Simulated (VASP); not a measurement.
# TlCl: band edges, masses and strain, part 6 of 8

Aim: the gap of TlCl, the masses at its band edges and their response to strain. The start is a computed cell from the Materials Project.

VASP 6.6.1, plane waves and PAW; the level of theory is named at each step.

So far, least gap on mesh and path (eV): step 3 (bands on a dense mesh, LDA) 2.14; step 5 (bands with spin-orbit coupling, LDA, spin-orbit coupling) 1.99; step 8 (bands on the mesh of the strain series, LDA) 2.14.

**10. Bands of the strained cell, strain hydrostatic -0.5 %**

Level of this step: LDA; plane waves and PAW (Tl_d, Cl) (VASP).

The gap is read at the strained, relaxed geometry.

Contents of INCAR:

```
SYSTEM = TlCl
PREC = Accurate
ENCUT = 400
EDIFF = 1E-06
NELM = 100
ISMEAR = 0
SIGMA = 0.02
LREAL = .FALSE.
ALGO = Normal
GGA = CA
NBANDS = 22
LORBIT = 11
LWAVE = .FALSE.
LCHARG = .FALSE.
KPAR = 4
ISIF = 2
```

Contents of POSCAR:

```
TlCl
1.0
    0.0000000000      3.2034532450      3.2034532450
    3.2034532450      0.0000000000      3.2034532450
    3.2034532450      3.2034532450      0.0000000000
Tl Cl
1 1
Direct
    0.0000000000      0.0000000000      0.0000000000
    0.5000000000      0.5000000000      0.5000000000
```

Contents of KPOINTS:

```
Automatic mesh
0
Gamma
8 8 8
0 0 0
```

Contents of KPOINTS_OPT:

```
Line mode
16
Line-mode
Reciprocal
  0.00000000   0.00000000   0.00000000 GAMMA
  0.50000000   0.00000000   0.50000000 X

  0.50000000   0.00000000   0.50000000 X
  0.50000000   0.25000000   0.75000000 W

  0.50000000   0.25000000   0.75000000 W
  0.37500000   0.37500000   0.75000000 K

  0.37500000   0.37500000   0.75000000 K
  0.00000000   0.00000000   0.00000000 GAMMA

  0.00000000   0.00000000   0.00000000 GAMMA
  0.50000000   0.50000000   0.50000000 L

  0.50000000   0.50000000   0.50000000 L
  0.62500000   0.25000000   0.62500000 U

  0.62500000   0.25000000   0.62500000 U
  0.50000000   0.25000000   0.75000000 W

  0.50000000   0.25000000   0.75000000 W
  0.50000000   0.50000000   0.50000000 L

  0.50000000   0.50000000   0.50000000 L
  0.37500000   0.37500000   0.75000000 K

  0.62500000   0.25000000   0.62500000 U
  0.50000000   0.00000000   0.50000000 X
```

Potentials, in the order of the species: Tl_d and Cl (LDA family, release 64).

Command:

```
$ mpirun -np 4 vasp_std
```

The program printed:

```text
[... set-up lines as in an earlier step ...]
 entering main loop
       N       E                     dE             d eps       ncg     rms          rms(c)
DAV:   1     0.886508047124E+02    0.88651E+02   -0.82875E+03  1332   0.637E+02
DAV:   2    -0.327994276164E+01   -0.91931E+02   -0.88163E+02  1554   0.175E+02
DAV:   3    -0.721347669731E+01   -0.39335E+01   -0.39164E+01  1564   0.310E+01
DAV:   4    -0.724544587914E+01   -0.31969E-01   -0.31966E-01  1486   0.326E+00
DAV:   5    -0.724591794363E+01   -0.47206E-03   -0.47206E-03  1582   0.389E-01    0.336E+00
DAV:   6    -0.693062185210E+01    0.31530E+00   -0.50839E-01  1434   0.303E+00    0.203E+00
DAV:   7    -0.691272455070E+01    0.17897E-01   -0.93191E-02  1540   0.106E+00    0.123E+00
DAV:   8    -0.691009255762E+01    0.26320E-02   -0.20573E-02  1468   0.697E-01    0.425E-01
DAV:   9    -0.690900695152E+01    0.10856E-02   -0.17710E-03  1504   0.177E-01    0.205E-01
DAV:  10    -0.690896282645E+01    0.44125E-04   -0.47818E-04  1518   0.877E-02    0.143E-02
DAV:  11    -0.690896098187E+01    0.18446E-05   -0.43490E-05  1594   0.253E-02    0.244E-02
DAV:  12    -0.690896093506E+01    0.46818E-07   -0.29328E-06  1454   0.761E-03
   1 F= -.69089609E+01 E0= -.69089609E+01  d E =-.951003E-25
 Start KPOINTS_OPT (optional k-point list driver)
k-point batch [1-29\160]
       N       E                     dE             ncg
DAV:   1    -0.736141861571E+03   -0.12680E+05     1332
DAV:   2    -0.329538415982E+04   -0.25592E+04     1536
DAV:   3    -0.338586947645E+04   -0.90485E+02     1610
DAV:   4    -0.338658144894E+04   -0.71197E+00     1434
DAV:   5    -0.338659262550E+04   -0.11177E-01     1650
DAV:   6    -0.338659285786E+04   -0.23235E-03     1538
DAV:   7    -0.338659286362E+04   -0.57682E-05     1620
DAV:   8    -0.338659286376E+04   -0.13578E-06     1042
[...]
k-point batch [146-160\160]
       N       E                     dE             ncg
DAV:   1     0.725517194458E+04   -0.89892E+04      692
DAV:   2     0.600396585105E+04   -0.12512E+04      786
DAV:   3     0.595936655402E+04   -0.44599E+02      822
DAV:   4     0.595900367694E+04   -0.36288E+00      758
DAV:   5     0.595899818022E+04   -0.54967E-02      886
DAV:   6     0.595899807060E+04   -0.10962E-03      760
DAV:   7     0.595899806769E+04   -0.29034E-05      902
DAV:   8     0.595899806762E+04   -0.69024E-07      552
```

The job ended after 25 s (4 MPI ranks of Intel Xeon 6975P-C (Granite Rapids), shared host; peak memory 0.72 GiB).

Parts of OUTCAR (step 10):

```text
   NELECT =      20.0000    total number of electrons

 E-fermi :   1.6374

 k-point     1 :       0.0000    0.0000    0.0000
  band No.  band energies     occupation
    ...
      6      -8.2828      2.00000
      7      -2.6761      2.00000
      8      -0.4131      2.00000
      9      -0.4131      2.00000
     10      -0.4131      2.00000
     11       8.2668      0.00000
     12       8.2668      0.00000
     13       8.2668      0.00000
     14      10.1919      0.00000
     15      10.1919      0.00000
    ...

  Total       -0.9525566     -0.9525566     -0.9525566      0.0000000     -0.0000000     -0.0000000
  in kB      -23.2121956    -23.2121956    -23.2121956      0.0000000     -0.0000000     -0.0000000
  external PRESSURE =     -23.2121956 kB  Pullay stress =       0.0000000 kB

 POSITION                                       TOTAL-FORCE (eV/Angst)
 -----------------------------------------------------------------------------------
      0.00000      0.00000      0.00000        -0.000000     -0.000000      0.000000
      3.20345      3.20345      3.20345         0.000000      0.000000     -0.000000
 -----------------------------------------------------------------------------------
    total drift:                                0.000000      0.000000      0.000000

  FREE ENERGIE OF THE ION-ELECTRON SYSTEM (eV)
  ---------------------------------------------------
  free  energy   TOTEN  =        -6.9089609351 eV

  energy  without entropy=       -6.9089609351  energy(sigma->0) =       -6.90896094

[... 9 parts as in an earlier step ...]

[... 8 further parts left out ...]
```

Numbers from this step:

```yaml
bands: 22
fermi_energy: 1.637 eV
pressure: -2.321 GPa
least_gap_on_mesh_and_path: 2.091 eV
least_direct_gap_on_mesh_and_path: 2.091 eV
```

The electronic bands at the labelled points (eV, zero at the valence-band top; v1 is the highest filled band, c1 the lowest empty one):

| point | v4 | v3 | v2 | v1 | c1 | c2 | c3 | c4 |
| --- | --- | --- | --- | --- | --- | --- | --- | --- |
| Γ | -4.17 | -1.91 | -1.91 | -1.91 | 6.77 | 6.77 | 6.77 | 8.69 |
| 0.53 of the way | -4.57 | -2.17 | -2.17 | -1.20 | 3.76 | 6.01 | 6.01 | 6.82 |
| X | -3.66 | -3.23 | -2.40 | -2.40 | 4.81 | 6.08 | 6.08 | 6.15 |
| 0.47 of the way | -4.03 | -3.12 | -2.51 | -1.72 | 4.79 | 5.19 | 5.25 | 7.49 |
| W | -4.30 | -2.82 | -2.82 | -0.96 | 4.17 | 4.83 | 4.83 | 9.58 |
| 0.47 of the way | -4.34 | -2.94 | -2.51 | -1.12 | 4.16 | 4.78 | 5.08 | 8.58 |
| K | -4.39 | -3.00 | -2.15 | -1.42 | 4.14 | 4.77 | 5.40 | 7.94 |
| 0.47 of the way | -4.84 | -2.28 | -1.71 | -0.61 | 3.26 | 4.93 | 5.20 | 9.52 |
| Γ | -4.17 | -1.91 | -1.91 | -1.91 | 6.77 | 6.77 | 6.77 | 8.69 |
| 0.47 of the way | -4.73 | -1.83 | -1.83 | -1.09 | 4.12 | 5.51 | 5.51 | 8.34 |
| L | -5.20 | -1.73 | -1.73 | 0.00 | 2.09 | 4.55 | 4.55 | 9.08 |
| 0.47 of the way | -4.98 | -2.22 | -1.87 | -0.53 | 2.78 | 4.71 | 4.81 | 9.28 |
| U | -4.39 | -3.00 | -2.15 | -1.42 | 4.14 | 4.77 | 5.40 | 7.94 |
| 0.47 of the way | -4.35 | -2.96 | -2.45 | -1.17 | 4.16 | 4.78 | 5.13 | 8.45 |
| W | -4.30 | -2.82 | -2.82 | -0.96 | 4.17 | 4.83 | 4.83 | 9.58 |
| 0.53 of the way | -4.91 | -2.29 | -2.00 | -0.60 | 2.94 | 4.75 | 4.86 | 9.52 |
| L | -5.20 | -1.73 | -1.73 | 0.00 | 2.09 | 4.55 | 4.55 | 9.08 |
| 0.47 of the way | -4.98 | -2.22 | -1.87 | -0.53 | 2.78 | 4.71 | 4.81 | 9.28 |
| K | -4.39 | -3.00 | -2.15 | -1.42 | 4.14 | 4.77 | 5.40 | 7.94 |
| jump to U | -4.39 | -3.00 | -2.15 | -1.42 | 4.14 | 4.77 | 5.40 | 7.94 |
| 0.47 of the way | -3.97 | -3.16 | -2.32 | -2.02 | 4.79 | 5.10 | 5.84 | 7.01 |
| X | -3.66 | -3.23 | -2.40 | -2.40 | 4.81 | 6.08 | 6.08 | 6.15 |

Of the projections kept (Tl, Cl), the largest for each band there; the rest of the weight can lie on other orbitals:

| point | v4 | v3 | v2 | v1 | c1 | c2 | c3 | c4 |
| --- | --- | --- | --- | --- | --- | --- | --- | --- |
| Γ | Tl 0.88 | Cl 0.98 | Cl 0.98 | Cl 0.98 | Tl 0.91 | Tl 0.91 | Tl 0.91 | Tl 1.00 |
| X | Tl 0.99 | Cl 0.89 | Cl 0.94 | Cl 0.94 | Cl 0.61 | Tl 0.69 | Tl 0.69 | Tl 1.00 |
| W | Tl 0.81 | Cl 0.91 | Cl 0.91 | Cl 0.73 | Tl 0.92 | Cl 0.53 | Cl 0.53 | Tl 0.92 |
| K | Tl 0.78 | Cl 0.90 | Cl 0.94 | Cl 0.65 | Tl 0.63 | Cl 0.57 | Tl 0.78 | Tl 0.92 |
| Γ | Tl 0.88 | Cl 0.98 | Cl 0.98 | Cl 0.98 | Tl 0.91 | Tl 0.91 | Tl 0.91 | Tl 1.00 |
| L | Tl 0.72 | Cl 0.96 | Cl 0.96 | Cl 0.62 | Tl 0.81 | Tl 1.00 | Tl 1.00 | Tl 0.54 |

The electronic bands as a text plot (rows in eV, shown from -5.2 to 8.1 only):

```
    7.8 | ++            +                      +
    7.3 |   +      +                                          +
    6.7 |++  ++   +              +++                           +
    6.2 |  +++++++              +  ++                          ++
    5.6 | +       ++    +     +++   ++         +             ++ +
    5.0 |  +     +++++++++++++        ++    ++++++++++     ++++++
    4.5 |       +   ++         +     +  ++++++       +++++++  +
    3.9 |   ++++      ++++    +       +       ++++++         +
    3.4 |                 +  +               +      +       +
    2.8 |                  ++          +    +        ++    +
    2.3 |                               ++++           ++++
    1.7 |
    1.2 |
    0.6 |
    0.1 |                                ***           ***
   -0.5 |                  ***         **   *        **   **
   -1.0 |   **      **** **   **     **      ** *****       **
   -1.6 |***  *    *    *  ******* **********  *      *****   *
   -2.2 |**********     ***  ********      ******   ***   *******
   -2.7 |       *  ***** ****                ** *****       **
   -3.3 |        ****   *                      *              ***
   -3.8 |       ****                                           **
   -4.4 |*******    ******     *******        *******        **
   -4.9 |                 *****       ********       ********
         Γ       X    W  K        Γ      L     U  W     L   K|U X
```

The path shows a direct gap of 2.09 eV (valence top at L, conduction bottom at L).

**11. Strained cell, atoms relaxed, strain hydrostatic 0.5 %**

INCAR: that of step 10 with these lines changed.

```diff
@@ -10,3 +10,3 @@
 GGA = CA
-NBANDS = 22
+NBANDS = 16
 LORBIT = 11
@@ -15,2 +15,5 @@
 KPAR = 4
+IBRION = 2
+NSW = 30
 ISIF = 2
+EDIFFG = -0.003
```

Contents of POSCAR:

```
TlCl
1.0
    0.0000000000      3.2356487550      3.2356487550
    3.2356487550      0.0000000000      3.2356487550
    3.2356487550      3.2356487550      0.0000000000
Tl Cl
1 1
Direct
    0.0000000000      0.0000000000      0.0000000000
    0.5000000000      0.5000000000      0.5000000000
```

KPOINTS is that of step 10.

Command:

```
$ mpirun -np 4 vasp_std
```

The program printed:

```text
[... set-up lines as in an earlier step ...]
 entering main loop
       N       E                     dE             d eps       ncg     rms          rms(c)
DAV:   1     0.775510082974E+02    0.77551E+02   -0.86260E+03   992   0.866E+02
DAV:   2    -0.422264374365E+01   -0.81774E+02   -0.80059E+02  1168   0.198E+02
DAV:   3    -0.721601395981E+01   -0.29934E+01   -0.29882E+01  1080   0.350E+01
DAV:   4    -0.723757264606E+01   -0.21559E-01   -0.21557E-01  1312   0.347E+00
[...]
DAV:  10    -0.687799140054E+01   -0.11938E-03   -0.27671E-04  1136   0.873E-02    0.226E-02
DAV:  11    -0.687797290568E+01    0.18495E-04   -0.13537E-04  1112   0.516E-02    0.112E-02
DAV:  12    -0.687797304573E+01   -0.14005E-06   -0.87831E-06  1168   0.172E-02
   1 F= -.68779730E+01 E0= -.68779730E+01  d E =-.687797E+01
[...]
reached required accuracy - stopping structural energy minimisation
```

It took 6 s on 4 MPI ranks; peak memory 0.57 GiB; 19 s of CPU time.

OUTCAR, selected parts (step 11):

```text
  Total       -1.1828218     -1.1828218     -1.1828218      0.0000000      0.0000000     -0.0000000
  in kB      -27.9715031    -27.9715031    -27.9715031      0.0000000      0.0000000     -0.0000000
  external PRESSURE =     -27.9715031 kB  Pullay stress =       0.0000000 kB

 POSITION                                       TOTAL-FORCE (eV/Angst)
 -----------------------------------------------------------------------------------
      0.00000      0.00000      0.00000         0.000000      0.000000      0.000000
      3.23565      3.23565      3.23565        -0.000000     -0.000000     -0.000000
 -----------------------------------------------------------------------------------
    total drift:                                0.000000      0.000000      0.000000

  FREE ENERGIE OF THE ION-ELECTRON SYSTEM (eV)
  ---------------------------------------------------
  free  energy   TOTEN  =        -6.8779730457 eV

  energy  without entropy=       -6.8779730457  energy(sigma->0) =       -6.87797305

[... 2 parts as in an earlier step ...]

[... 2 further parts left out ...]
[key lines of the parts left out:]
E-fermi :   1.3145
```

The forces vanish from the start, and no atom moves.

**12. Bands of the strained cell, strain hydrostatic 0.5 %**

INCAR: that of step 11 with these lines changed.

```diff
@@ -10,3 +10,3 @@
 GGA = CA
-NBANDS = 16
+NBANDS = 22
 LORBIT = 11
@@ -15,5 +15,2 @@
 KPAR = 4
-IBRION = 2
-NSW = 30
 ISIF = 2
-EDIFFG = -0.003
```

POSCAR is that of step 11.

KPOINTS is that of step 11.

KPOINTS_OPT is that of step 10.

Command:

```
$ mpirun -np 4 vasp_std
```

The program printed:

```text
[... set-up lines as in an earlier step ...]
 entering main loop
       N       E                     dE             d eps       ncg     rms          rms(c)
DAV:   1     0.859715245273E+02    0.85972E+02   -0.81735E+03  1332   0.629E+02
DAV:   2    -0.329835443734E+01   -0.89270E+02   -0.85106E+02  1550   0.171E+02
DAV:   3    -0.720502932800E+01   -0.39067E+01   -0.38904E+01  1566   0.304E+01
DAV:   4    -0.723739798109E+01   -0.32369E-01   -0.32365E-01  1486   0.328E+00
[...]
DAV:  10    -0.687797277851E+01    0.83167E-04   -0.69226E-04  1480   0.103E-01    0.181E-02
DAV:  11    -0.687797350124E+01   -0.72273E-06   -0.33674E-05  1602   0.229E-02    0.278E-02
DAV:  12    -0.687797328026E+01    0.22097E-06   -0.23339E-06  1448   0.683E-03
   1 F= -.68779733E+01 E0= -.68779733E+01  d E =-.297639E-32
 Start KPOINTS_OPT (optional k-point list driver)
k-point batch [1-29\160]
       N       E                     dE             ncg
DAV:   1    -0.100146736220E+04   -0.13247E+05     1372
DAV:   2    -0.341869235293E+04   -0.24172E+04     1566
DAV:   3    -0.350780121169E+04   -0.89109E+02     1592
DAV:   4    -0.350850649915E+04   -0.70529E+00     1470
DAV:   5    -0.350851723443E+04   -0.10735E-01     1644
DAV:   6    -0.350851745187E+04   -0.21743E-03     1494
DAV:   7    -0.350851745738E+04   -0.55096E-05     1674
DAV:   8    -0.350851745751E+04   -0.12808E-06     1048
[...]
k-point batch [146-160\160]
       N       E                     dE             ncg
DAV:   1     0.659223975700E+04   -0.93930E+04      708
DAV:   2     0.532955356875E+04   -0.12627E+04      804
DAV:   3     0.528342598422E+04   -0.46128E+02      838
DAV:   4     0.528305132582E+04   -0.37466E+00      766
DAV:   5     0.528304561962E+04   -0.57062E-02      884
DAV:   6     0.528304550419E+04   -0.11543E-03      766
DAV:   7     0.528304550095E+04   -0.32381E-05      918
DAV:   8     0.528304550087E+04   -0.81171E-07      542
```

Elapsed: 27 s, on 4 MPI ranks; peak memory 0.65 GiB; 1.7 min of CPU time.

Parts of OUTCAR (step 12):

```text
  Total       -1.1837916     -1.1837916     -1.1837916     -0.0000000      0.0000000     -0.0000000
  in kB      -27.9944362    -27.9944362    -27.9944362     -0.0000000      0.0000000     -0.0000000
  external PRESSURE =     -27.9944362 kB  Pullay stress =       0.0000000 kB

 POSITION                                       TOTAL-FORCE (eV/Angst)
 -----------------------------------------------------------------------------------
      0.00000      0.00000      0.00000        -0.000000     -0.000000     -0.000000
      3.23565      3.23565      3.23565         0.000000      0.000000      0.000000
 -----------------------------------------------------------------------------------
    total drift:                                0.000000      0.000000      0.000000

  FREE ENERGIE OF THE ION-ELECTRON SYSTEM (eV)
  ---------------------------------------------------
  free  energy   TOTEN  =        -6.8779732803 eV

  energy  without entropy=       -6.8779732803  energy(sigma->0) =       -6.87797328

[... 2 parts as in an earlier step ...]

[... 1 further part left out ...]
[key lines of the parts left out:]
E-fermi :   1.3450
```

Electronic bands along the path, in eV, zero at the valence-band top; v1 is the highest filled band, c1 the lowest empty one:

| point | v4 | v3 | v2 | v1 | c1 | c2 | c3 | c4 |
| --- | --- | --- | --- | --- | --- | --- | --- | --- |
| Γ | -4.10 | -1.75 | -1.75 | -1.75 | 6.70 | 6.70 | 6.70 | 8.75 |
| 0.47 of the way | -4.45 | -1.95 | -1.95 | -1.01 | 3.88 | 6.03 | 6.03 | 7.11 |
| X | -3.60 | -3.01 | -2.22 | -2.22 | 4.80 | 6.03 | 6.03 | 6.26 |
| 0.53 of the way | -3.98 | -2.88 | -2.35 | -1.47 | 4.78 | 4.99 | 5.19 | 7.74 |
| W | -4.18 | -2.62 | -2.62 | -0.89 | 4.21 | 4.84 | 4.84 | 9.58 |
| 0.53 of the way | -4.22 | -2.75 | -2.27 | -1.09 | 4.19 | 4.79 | 5.14 | 8.47 |
| K | -4.25 | -2.79 | -1.98 | -1.32 | 4.17 | 4.77 | 5.39 | 7.98 |
| 0.47 of the way | -4.69 | -2.10 | -1.57 | -0.56 | 3.32 | 4.97 | 5.23 | 9.49 |
| Γ | -4.10 | -1.75 | -1.75 | -1.75 | 6.70 | 6.70 | 6.70 | 8.75 |
| 0.47 of the way | -4.59 | -1.69 | -1.69 | -1.01 | 4.14 | 5.52 | 5.52 | 8.37 |
| L | -5.02 | -1.59 | -1.59 | 0.00 | 2.19 | 4.60 | 4.60 | 9.05 |
| 0.47 of the way | -4.81 | -2.05 | -1.72 | -0.49 | 2.85 | 4.74 | 4.85 | 9.27 |
| U | -4.25 | -2.79 | -1.98 | -1.32 | 4.17 | 4.77 | 5.39 | 7.98 |
| 0.47 of the way | -4.22 | -2.75 | -2.27 | -1.09 | 4.19 | 4.79 | 5.14 | 8.47 |
| W | -4.18 | -2.62 | -2.62 | -0.89 | 4.21 | 4.84 | 4.84 | 9.58 |
| 0.53 of the way | -4.75 | -2.12 | -1.85 | -0.56 | 3.01 | 4.77 | 4.89 | 9.51 |
| L | -5.02 | -1.59 | -1.59 | 0.00 | 2.19 | 4.60 | 4.60 | 9.05 |
| 0.47 of the way | -4.81 | -2.05 | -1.72 | -0.49 | 2.85 | 4.74 | 4.85 | 9.27 |
| K | -4.25 | -2.79 | -1.98 | -1.32 | 4.17 | 4.77 | 5.39 | 7.98 |
| jump to U | -4.25 | -2.79 | -1.98 | -1.32 | 4.17 | 4.77 | 5.39 | 7.98 |
| 0.47 of the way | -3.87 | -2.94 | -2.15 | -1.88 | 4.79 | 5.11 | 5.81 | 7.06 |
| X | -3.60 | -3.01 | -2.22 | -2.22 | 4.80 | 6.03 | 6.03 | 6.26 |

Of the projections kept (Tl, Cl), the largest for each band there; the rest of the weight can lie on other orbitals:

| point | v4 | v3 | v2 | v1 | c1 | c2 | c3 | c4 |
| --- | --- | --- | --- | --- | --- | --- | --- | --- |
| Γ | Tl 0.89 | Cl 0.98 | Cl 0.98 | Cl 0.98 | Tl 0.91 | Tl 0.91 | Tl 0.91 | Tl 1.00 |
| X | Tl 0.99 | Cl 0.89 | Cl 0.94 | Cl 0.94 | Cl 0.60 | Tl 0.69 | Tl 0.69 | Tl 1.00 |
| W | Tl 0.83 | Cl 0.91 | Cl 0.91 | Cl 0.75 | Tl 0.92 | Cl 0.52 | Cl 0.52 | Tl 0.93 |
| K | Tl 0.80 | Cl 0.90 | Cl 0.95 | Cl 0.67 | Tl 0.64 | Cl 0.56 | Tl 0.78 | Tl 0.92 |
| Γ | Tl 0.89 | Cl 0.98 | Cl 0.98 | Cl 0.98 | Tl 0.91 | Tl 0.91 | Tl 0.91 | Tl 1.00 |
| L | Tl 0.74 | Cl 0.97 | Cl 0.97 | Cl 0.63 | Tl 0.82 | Tl 1.00 | Tl 1.00 | Tl 0.53 |

The electronic bands as a text plot (rows in eV, shown from -5.0 to 8.2 only):

```
    7.9 | ++            +                      +             +
    7.4 |   +      +                                          +
    6.8 |+   ++   +              +++                           +
    6.3 |++++  +++              ++ ++                           +
    5.7 | +  +++  +           +++    +                        +++
    5.2 |  +       +++ ++++ +++     + ++     +++++ ++      +++ +
    4.6 |       +++++++++++++  +     +  +++++++++++++++++++++++++
    4.1 |   ++++     +++++    +               ++++++         +
    3.5 |                 +  +        +      +      +       +
    3.0 |                  ++          +    +        +     +
    2.4 |                               ++++          +++++
    1.9 |
    1.3 |
    0.8 |
    0.2 |                                **             *
   -0.3 |                  ***         **  **        *** ***
   -0.9 |   **       *** **   **      *      ** *****       *
   -1.4 |***  *     *   *  ******  **********  *      *****  **
   -2.0 |***********    ***  ********      ******   ***   *******
   -2.5 |       *  **********                ********       **
   -3.1 |        ***                                          ***
   -3.6 |       ****                                           **
   -4.2 |*******    ******      *****         ******         **
   -4.7 |                 ******     *********      *********
         Γ       X    W  K        Γ      L     U  W     L   K|U X
```

On this path the gap is direct, 2.19 eV, with the valence top at L and the conduction bottom at L.

[end of part 6 of 8]

[Lines on the potential files, build, host, timing and source positions are cut from VASP's logs without a mark.]

[Logs are printed without paths, hosts, clocks, repeated set-up lines and the standing remarks that a program may print on its own settings, such as how far it seeks lower states.]

[Hosts, paths, dates, database ids (printed as entryN), source tags and the programs' standing remarks are cut or masked in the printed files.]

[In band tables of VASP the shares of atoms and orbitals are scaled to a sum of 1 inside the atoms' spheres.]
